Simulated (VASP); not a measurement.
# ZrPbO3 (P4/mmm) in VASP: further runs

Runs on ZrPbO3. Level: r2SCAN. Tasks: single point.

Everything below comes from runs of VASP 6.6.1. Logs are shortened: lines on timing, memory, paths and dates and some standing lists are left out, and cuts for length are marked.

### Step 1. The cell of the first run

The structure is tetragonal, space group P4/mmm (No. 123). Conventional cell: a = 4.222 Å, b = 4.222 Å, c = 4.097 Å, α = 90.00°, β = 90.00°, γ = 90.00°. Within 2.7 Å of Zr (site symmetry 4/mmm) lie 6 O at 2.05 to 2.11 Å. Pb (site symmetry 4/mmm) has 12 O at 2.94 to 2.99 Å and 8 Zr at 3.62 Å within 3.9 Å. O (site symmetry mmm) has 2 Zr at 2.11 Å within 2.8 Å. O (site symmetry 4/mmm) has 2 Zr at 2.05 Å within 2.7 Å.

### Step 2. Single point, r2SCAN (strain +0.015 along x and y, -0.015 along z)

Contents of POSCAR:

```
ZrPbO3
1.0
    4.2219435337      0.0000000000      0.0000000000
    0.0000000000      4.2219435337      0.0000000000
    0.0000000000      0.0000000000      4.0971570253
Zr Pb O
1 1 3
Direct
    0.0000000000      0.0000000000      0.0000000000
    0.5000000000      0.5000000000      0.5000000000
    0.5000000000      0.0000000000      0.0000000000
    0.0000000000      0.0000000000      0.5000000000
    0.0000000000      0.5000000000      0.0000000000
```

Contents of INCAR.step1:

```
SYSTEM = ZrPbO3
ALGO = Normal
EDIFF = 1E-4
ENCUT = 520
GGA = PE
ISMEAR = 0
LASPH = .True.
LCHARG = .False.
LREAL = .False.
LWAVE = .True.
NBANDS = 30
NELM = 60
PREC = Accurate
SIGMA = 0.05
```

Contents of INCAR.step2:

```
SYSTEM = ZrPbO3
ALGO = Normal
EDIFF = 1E-6
ENCUT = 520
ISIF = 2
ISMEAR = 0
ISTART = 1
LASPH = .True.
LCHARG = .True.
LELF = .True.
LMIXTAU = .True.
LREAL = .False.
LVHAR = .True.
LWAVE = .False.
METAGGA = R2SCAN
NBANDS = 30
NELM = 60
PREC = Accurate
SIGMA = 0.05
```

Contents of KPOINTS:

```
k-points
0
Gamma
  6 6 6
  0 0 0
```

Potentials or basis: VASP PAW PBE potentials, release 64 (Zr_sv, Pb_d, O).

Run with:

```
cat potpaw_PBE.64/Zr_sv/POTCAR potpaw_PBE.64/Pb_d/POTCAR potpaw_PBE.64/O/POTCAR > POTCAR
cp INCAR.step1 INCAR
mpirun -np 1 vasp_std > vasp.out
cp INCAR.step2 INCAR
mpirun -np 1 vasp_std > vasp.out
```

OUTCAR:

```text
SYSTEM = ZrPbO3
   EDIFF = 1E-6
   ENCUT = 520
   ISIF = 2
   ISMEAR = 0
   ISTART = 1
   LASPH = .True.
   LREAL = .False.
   METAGGA = R2SCAN
   NELM = 60
   PREC = Accurate

 ion  position               nearest neighbor table
   1  0.000  0.000  0.000-   4 2.05   4 2.05   5 2.11   3 2.11   5 2.11   3 2.11   2 3.62   2 3.62
                             2 3.62   2 3.62   2 3.62   2 3.62   2 3.62   2 3.62
   2  0.500  0.500  0.500-   3 2.94   5 2.94   3 2.94   5 2.94   3 2.94   3 2.94   5 2.94   5 2.94
                             4 2.99   4 2.99   4 2.99   4 2.99   1 3.62   1 3.62   1 3.62   1 3.62
   3  0.500  0.000  0.000-   1 2.11   1 2.11   2 2.94   2 2.94   2 2.94   2 2.94
   4  0.000  0.000  0.500-   1 2.05   1 2.05   2 2.99   2 2.99   2 2.99   2 2.99
   5  0.000  0.500  0.000-   1 2.11   1 2.11   2 2.94   2 2.94   2 2.94   2 2.94

  LATTYP: Found a simple tetragonal cell.
 ALAT       =     4.2219435337
 C/A-ratio  =     0.9704433498

  Lattice vectors:

 A1 = (   4.2219435337,   0.0000000000,   0.0000000000)
 A2 = (   0.0000000000,   4.2219435337,   0.0000000000)
 A3 = (   0.0000000000,   0.0000000000,   4.0971570253)

Analysis of symmetry for initial positions (statically):
=====================================================================
 Subroutine PRICEL returns:
 Original cell was already a primitive cell.

 Routine SETGRP: Setting up the symmetry group for a
 simple tetragonal supercell.

 Subroutine GETGRP returns: Found 16 space group operations
 (whereof 16 operations were pure point group operations)
 out of a pool of 16 trial point group operations.

The static configuration has the point symmetry D_4h.

Analysis of symmetry for dynamics (positions and initial velocities):
=====================================================================
 Subroutine PRICEL returns:
 Original cell was already a primitive cell.

 Routine SETGRP: Setting up the symmetry group for a
 simple tetragonal supercell.

 Subroutine GETGRP returns: Found 16 space group operations
 (whereof 16 operations were pure point group operations)
 out of a pool of 16 trial point group operations.

The dynamic configuration has the point symmetry D_4h.

 Subroutine INISYM returns: Found 16 space group operations
 (whereof 16 operations are pure point group operations),
 and found     1 'primitive' translations

----------------------------------------------------------------------------------------

                                     Primitive cell

  volume of cell :      73.0310

  direct lattice vectors                    reciprocal lattice vectors
     4.221943534  0.000000000  0.000000000     0.236857739  0.000000000  0.000000000
     0.000000000  4.221943534  0.000000000     0.000000000  0.236857739  0.000000000
     0.000000000  0.000000000  4.097157025     0.000000000  0.000000000  0.244071680

  length of vectors
     4.221943534  4.221943534  4.097157025     0.236857739  0.236857739  0.244071680

  position of ions in fractional coordinates (direct lattice)
     0.000000000  0.000000000  0.000000000
     0.500000000  0.500000000  0.500000000
     0.500000000  0.000000000  0.000000000
     0.000000000  0.000000000  0.500000000
     0.000000000  0.500000000  0.000000000

  ion indices of the primitive-cell ions
   primitive index   ion index
                 1           1
                 2           2
                 3           3
                 4           4
                 5           5

----------------------------------------------------------------------------------------

 KPOINTS: k-points

Automatic generation of k-mesh.
 Grid dimensions read from file:
 generate k-points for:    6    6    6

 Generating k-lattice:

  Cartesian coordinates                     Fractional coordinates (reciprocal lattice)
     0.039476290  0.000000000  0.000000000     0.166666667  0.000000000  0.000000000
     0.000000000  0.039476290  0.000000000     0.000000000  0.166666667  0.000000000
     0.000000000  0.000000000  0.040678613     0.000000000  0.000000000  0.166666667

  Length of vectors
     0.039476290  0.039476290  0.040678613

  Shift w.r.t. Gamma in fractional coordinates (k-lattice)
     0.000000000  0.000000000  0.000000000

 Subroutine IBZKPT returns following result:
 ===========================================

 Found     40 irreducible k-points:

 Following reciprocal coordinates:
            Coordinates               Weight
  0.000000  0.000000  0.000000      1.000000
  0.166667  0.000000  0.000000      4.000000
  0.333333  0.000000  0.000000      4.000000
  0.500000  0.000000  0.000000      2.000000
  0.166667  0.166667  0.000000      4.000000
  0.333333  0.166667  0.000000      8.000000
[... 16 lines left out ...]
  0.333333  0.000000  0.333333      8.000000
  0.500000  0.000000  0.333333      4.000000
 [... further k-points ...]
   k-points           NKPTS =     40   k-points in BZ     NKDIM =     40   number of bands    NBANDS=     30
   number of dos      NEDOS =    301   number of ions     NIONS =      5
   total plane-waves  NPLWV =  30720
   dimension x,y,z NGX =    32 NGY =   32 NGZ =   30
   dimension x,y,z NGXF=    64 NGYF=   64 NGZF=   60
   ions per type =               1   1   3
   NGX,Y,Z   is equivalent  to a cutoff of  12.60, 12.60, 12.17 a.u.
   NGXF,Y,Z  is equivalent  to a cutoff of  25.20, 25.20, 24.35 a.u.
 SYSTEM =  ZrPbO3
   PREC   = accura    normal or accurate (medium, high low for compatibility)
   ISTART =      1    job   : 0-new  1-cont  2-samecut
   ICHARG =      0    charge: 1-file 2-atom 10-const
   ISPIN  =      1    spin polarized calculation?
   LNONCOLLINEAR =      F non collinear calculations
   LSORBIT =      F    spin-orbit coupling
   LASPH  =      T    aspherical Exc in radial PAW
   ENCUT  =  520.0 eV  38.22 Ry    6.18 a.u.   7.85  7.85  7.62*2*pi/ulx,y,z
   NELM   =     60;   NELMIN=  2; NELMDL=  0     # of ELM steps
   EDIFF  = 0.1E-05   stopping-criterion for ELM
   LREAL  =      F    real-space projection
   EDIFFG = 0.1E-04   stopping-criterion for IOM
   NSW    =      0    number of steps for IOM
   IBRION =     -1    ionic relax: 0-MD 1-quasi-New 2-CG
   NFREE  =      0    steps in history (QN), initial steepest desc. (CG)
   ISIF   =      2    stress and relaxation
   ISYM   =      2    0-nonsym 1-usesym 2-fastsym
   POTIM  = 0.5000    time-step for ionic-motion
   TEBEG  =    0.0;   TEEND  =   0.0 temperature during run
   PSTRESS=    0.0 pullay stress
   NELECT =      44.0000    total number of electrons
   NUPDOWN=      -1.0000    fix difference up-down
   EMIN   =  10.00;   EMAX   =-10.00  energy-range for DOS
   EFERMI =   0.00;   METHOD = LEGACY
   ISMEAR =     0;   SIGMA  =   0.05  broadening in eV -4-tet -1-fermi 0-gaus
   EFERMI_NEDOS =   21; number of points for ismear=-14 and -15
   IALGO  =     38    algorithm
   IMIX   =      4    mixing-type and parameters
     AMIX     =   0.40;   BMIX     =  1.00
     AMIX_MAG =   1.60;   BMIX_MAG =  1.00
  volume/ion in A,a.u.               =      14.61        98.57
  Fermi-wavevector in a.u.,A,eV,Ry     =   1.382685  2.612896 26.011859  1.911818
  Thomas-Fermi vector in A             =   2.507353
   LORBIT       =      0    0 simple, 1 ext, 2 COOP (PROOUT), +10 PAW based schemes
   METAGGA = R2SCAN    functional components
   LHFCALC =     F    Hartree Fock is set to
   AEXX    =    0.0000 exact exchange contribution
   IVDW    =     0    specifies the selected vdW correction
   LEPSILON=     F    determine dielectric tensor
   LRPA    =     F    only Hartree local field effects (RPA)
 non-spin polarized calculation
 Gauss-broadening in eV      SIGMA  =   0.05
  energy-cutoff  :      520.00
  volume of cell :       73.03
 maximum number of plane-waves:      2000
 NGX is ok and might be reduce to    32
   NGX = 15   NGY = 15   NGZ = 15

 number of electron      43.9999992 magnetization

 Free energy of the ion-electron system (eV)
  ---------------------------------------------------
  ext. energy  EPLUGINS =         0.00000000
  ---------------------------------------------------
  free energy    TOTEN  =      -110.32497096 eV

  energy without entropy =     -110.32497096  energy(sigma->0) =     -110.32497096

 E-fermi :   5.2631     XC(G=0): -11.4986

 val. band max:        5.0193676199   @ k =   0.5000   0.0000   0.5000
 cond. band min:       7.6653220895   @ k =   0.0000   0.0000   0.5000
 fundamental gap:      2.6459544697
 Fermi energy:         5.2631098169

 k-point     1 :       0.0000    0.0000    0.0000
  band No.  band energies     occupation
      1     -43.5395      2.00000
      2     -21.0102      2.00000
      3     -20.9626      2.00000
      4     -20.9626      2.00000
      5     -12.7128      2.00000
      6     -12.3221      2.00000
[... 22 lines left out ...]
     29      12.6913      0.00000
     30      13.1041      0.00000

 k-point     2 :       0.1667    0.0000    0.0000
  band No.  band energies     occupation
      1     -43.5386      2.00000
      2     -21.0324      2.00000
      3     -21.0089      2.00000
      4     -20.9613      2.00000
      5     -12.6379      2.00000
      6     -12.2728      2.00000
[... 22 lines left out ...]
     29      12.9865      0.00000
     30      13.7270      0.00000

 k-point     3 :       0.3333    0.0000    0.0000
  band No.  band energies     occupation
      1     -43.5369      2.00000
      2     -21.1655      2.00000
      3     -21.0063      2.00000
      4     -20.9586      2.00000
      5     -12.5470      2.00000
      6     -12.2049      2.00000
[... 22 lines left out ...]
     29      13.0611      0.00000
     30      15.0583      0.00000

 k-point     4 :       0.5000    0.0000    0.0000
  band No.  band energies     occupation
      1     -43.5361      2.00000
      2     -21.2292      2.00000
      3     -21.0049      2.00000
      4     -20.9572      2.00000
      5     -12.5130      2.00000
      6     -12.1695      2.00000
[... 616 lines left out ...]
     29      13.2999      0.00000
     30      15.6313      0.00000

 k-point    23 :       0.3333    0.0000    0.3333
  band No.  band energies     occupation
      1     -43.5330      2.00000
      2     -21.2863      2.00000
      3     -21.1572      2.00000
      4     -20.9520      2.00000
      5     -12.3663      2.00000
      6     -11.5772      2.00000
[... 22 lines left out ...]
     29      13.7244      0.00000
     30      16.7587      0.00000

 k-point    24 :       0.5000    0.0000    0.3333
  band No.  band energies     occupation
      1     -43.5321      2.00000
      2     -21.2843      2.00000
      3     -21.2203      2.00000
      4     -20.9506      2.00000
      5     -12.3823      2.00000
      6     -11.4338      2.00000
[... 22 lines left out ...]
     29      13.7575      0.00000
     30      17.3772      0.00000

 [... further k-points ...]

------------------------ aborting loop because EDIFF is reached ----------------------------------------

  FORCE on cell =-STRESS in cart. coord.  units (eV):
  Direction    XX          YY          ZZ          XY          YZ          ZX
  --------------------------------------------------------------------------------------
  -------------------------------------------------------------------------------------
  Total       -1.9482730     -1.9482730      1.2158453      0.0000000      0.0000000      0.0000000
  in kB      -42.7418126    -42.7418126     26.6735883      0.0000000      0.0000000      0.0000000
  external PRESSURE =     -19.6033456 kB  Pullay stress =       0.0000000 kB

 VOLUME and BASIS-vectors are now :
 -----------------------------------------------------------------------------
  energy-cutoff  :      520.00
  volume of cell :       73.03
      direct lattice vectors                 reciprocal lattice vectors
     4.221943534  0.000000000  0.000000000     0.236857739  0.000000000  0.000000000
     0.000000000  4.221943534  0.000000000     0.000000000  0.236857739  0.000000000
     0.000000000  0.000000000  4.097157025     0.000000000  0.000000000  0.244071680

 POSITION                                       TOTAL-FORCE (eV/Angst)
 -----------------------------------------------------------------------------------
      0.00000      0.00000      0.00000         0.000000      0.000000      0.000000
      2.11097      2.11097      2.04858         0.000000      0.000000      0.000000
      2.11097      0.00000      0.00000         0.000000      0.000000      0.000000
      0.00000      0.00000      2.04858         0.000000      0.000000      0.000000
      0.00000      2.11097      0.00000         0.000000      0.000000      0.000000
 -----------------------------------------------------------------------------------
    total drift:                                0.000000      0.000000     -0.000000

  FREE ENERGIE OF THE ION-ELECTRON SYSTEM (eV)
  ---------------------------------------------------
  free  energy   TOTEN  =      -110.3249709622 eV

  energy  without entropy=     -110.3249709622  energy(sigma->0) =     -110.32497096
```

Run time: 4.4 min. Hardware: 1 thread of AMD EPYC 7R13 (Zen 3), shared host; peak memory 0.21 GiB.

Results:

```
Free energy            : -110.3250 eV
Pressure               : -2.0 GPa
Band gap on the k mesh : 2.65 eV (least direct gap 2.67 eV)
```

Caveat: the cell differs from its parent crystal (strain +0.015 along x and y, -0.015 along z); the stress differs along the axes, from -4 to 3 GPa; the PAW data sets were made with another functional, which shifts forces and pressure a little; spin-orbit coupling is left out, which moves the levels of the heavy elements.

### Step 3. Single point, r2SCAN (strain +0.000 along x and y, +0.030 along z)

POSCAR: that of step 2 with these lines changed.

```diff
@@ -2,5 +2,5 @@
 1.0
-    4.2219435337      0.0000000000      0.0000000000
-    0.0000000000      4.2219435337      0.0000000000
-    0.0000000000      0.0000000000      4.0971570253
+    4.1595502795      0.0000000000      0.0000000000
+    0.0000000000      4.1595502795      0.0000000000
+    0.0000000000      0.0000000000      4.2843367879
 Zr Pb O
```

Contents of INCAR.step1:

```
  PREC = Accurate
  ENCUT = 520
  ISMEAR = 0
  SIGMA = 0.05
  LREAL = False
  LASPH = True
  NELM = 60
  NBANDS = 30
  GGA = PE
  ALGO = Normal
  EDIFF = 1E-4
  LWAVE = True
  LCHARG = False
```

Contents of INCAR.step2:

```
  PREC = Accurate
  ENCUT = 520
  EDIFF = 1E-7
  ISMEAR = 0
  SIGMA = 0.05
  LREAL = False
  LASPH = True
  NELM = 60
  ALGO = Normal
  ISIF = 2
  LWAVE = False
  LCHARG = True
  METAGGA = R2SCAN
  LMIXTAU = True
  LELF = True
  LVHAR = True
  NBANDS = 30
  ISTART = 1
```

Contents of KPOINTS:

```
Automatic mesh
0
Gamma
  6 6 6
```

Potentials or basis: VASP PAW PBE potentials, release 64 (Zr_sv, Pb_d, O).

Run with:

```
cat potpaw_PBE.64/Zr_sv/POTCAR potpaw_PBE.64/Pb_d/POTCAR potpaw_PBE.64/O/POTCAR > POTCAR
cp INCAR.step1 INCAR
mpirun -np 1 vasp_std > vasp.out
cp INCAR.step2 INCAR
mpirun -np 1 vasp_std > vasp.out
```

OUTCAR:

```text
PREC = Accurate
   ENCUT = 520
   EDIFF = 1E-7
   ISMEAR = 0
   LREAL = False
   LASPH = True
   NELM = 60
   ISIF = 2
   METAGGA = R2SCAN
   ISTART = 1

 ion  position               nearest neighbor table
   1  0.000  0.000  0.000-   3 2.08   5 2.08   5 2.08   3 2.08   4 2.14   4 2.14   2 3.64   2 3.64
                             2 3.64   2 3.64   2 3.64   2 3.64   2 3.64   2 3.64
   2  0.500  0.500  0.500-   4 2.94   4 2.94   4 2.94   4 2.94   5 2.99   3 2.99   3 2.99   3 2.99
                             5 2.99   5 2.99   5 2.99   3 2.99   1 3.64   1 3.64   1 3.64   1 3.64
   3  0.500  0.000  0.000-   1 2.08   1 2.08   2 2.99   2 2.99   2 2.99   2 2.99
[... 1001 lines left out ...]
  Total       -1.1044766     -1.1044766     -3.7608854      0.0000000     -0.0000000      0.0000000
  in kB      -23.8721068    -23.8721068    -81.2876046      0.0000000     -0.0000000      0.0000000
  external PRESSURE =     -43.0106060 kB  Pullay stress =       0.0000000 kB

 VOLUME and BASIS-vectors are now :
 -----------------------------------------------------------------------------
  energy-cutoff  :      520.00
  volume of cell :       74.13
      direct lattice vectors                 reciprocal lattice vectors
     4.159550280  0.000000000  0.000000000     0.240410605  0.000000000  0.000000000
     0.000000000  4.159550280  0.000000000     0.000000000  0.240410605  0.000000000
     0.000000000  0.000000000  4.284336788     0.000000000  0.000000000  0.233408355

 POSITION                                       TOTAL-FORCE (eV/Angst)
 -----------------------------------------------------------------------------------
      0.00000      0.00000      0.00000         0.000000      0.000000      0.000000
      2.07978      2.07978      2.14217         0.000000      0.000000      0.000000
      2.07978      0.00000      0.00000         0.000000      0.000000      0.000000
      0.00000      0.00000      2.14217         0.000000      0.000000      0.000000
      0.00000      2.07978      0.00000         0.000000      0.000000      0.000000
 -----------------------------------------------------------------------------------
    total drift:                                0.000000      0.000000     -0.000000

  FREE ENERGIE OF THE ION-ELECTRON SYSTEM (eV)
  ---------------------------------------------------
  free  energy   TOTEN  =      -110.3076456221 eV

  energy  without entropy=     -110.3076456221  energy(sigma->0) =     -110.30764562
```

OUTCAR.step1:

```text
PREC = Accurate
   ENCUT = 520
   ISMEAR = 0
   LREAL = False
   LASPH = True
[... 1027 lines left out ...]
      2.07978      2.07978      2.14217         0.000000      0.000000      0.000000
      2.07978      0.00000      0.00000         0.000000      0.000000      0.000000
      0.00000      0.00000      2.14217         0.000000      0.000000      0.000000
      0.00000      2.07978      0.00000         0.000000      0.000000      0.000000
 -----------------------------------------------------------------------------------
    total drift:                                0.000000      0.000000     -0.000000

  FREE ENERGIE OF THE ION-ELECTRON SYSTEM (eV)
  ---------------------------------------------------
  free  energy   TOTEN  =       -39.1683372549 eV

  energy  without entropy=      -39.1683372549  energy(sigma->0) =      -39.16833725
```

It took 4.5 min on 1 thread of AMD EPYC 7R13 (Zen 3), shared host; peak memory 0.21 GiB.

Results:

```yaml
Free_energy: -110.3076 eV
Pressure: -4.3 GPa
Band_gap_on_the_k_mesh: 2.64 eV (least direct gap 2.76 eV)
```

Caveat: the cell differs from its parent crystal (strain +0.000 along x and y, +0.030 along z); the stress differs along the axes, from -8 to -2 GPa; the PAW data sets were made with another functional, which shifts forces and pressure a little; spin-orbit coupling is left out, which moves the levels of the heavy elements.

(Part 1 of 3 ends here.)
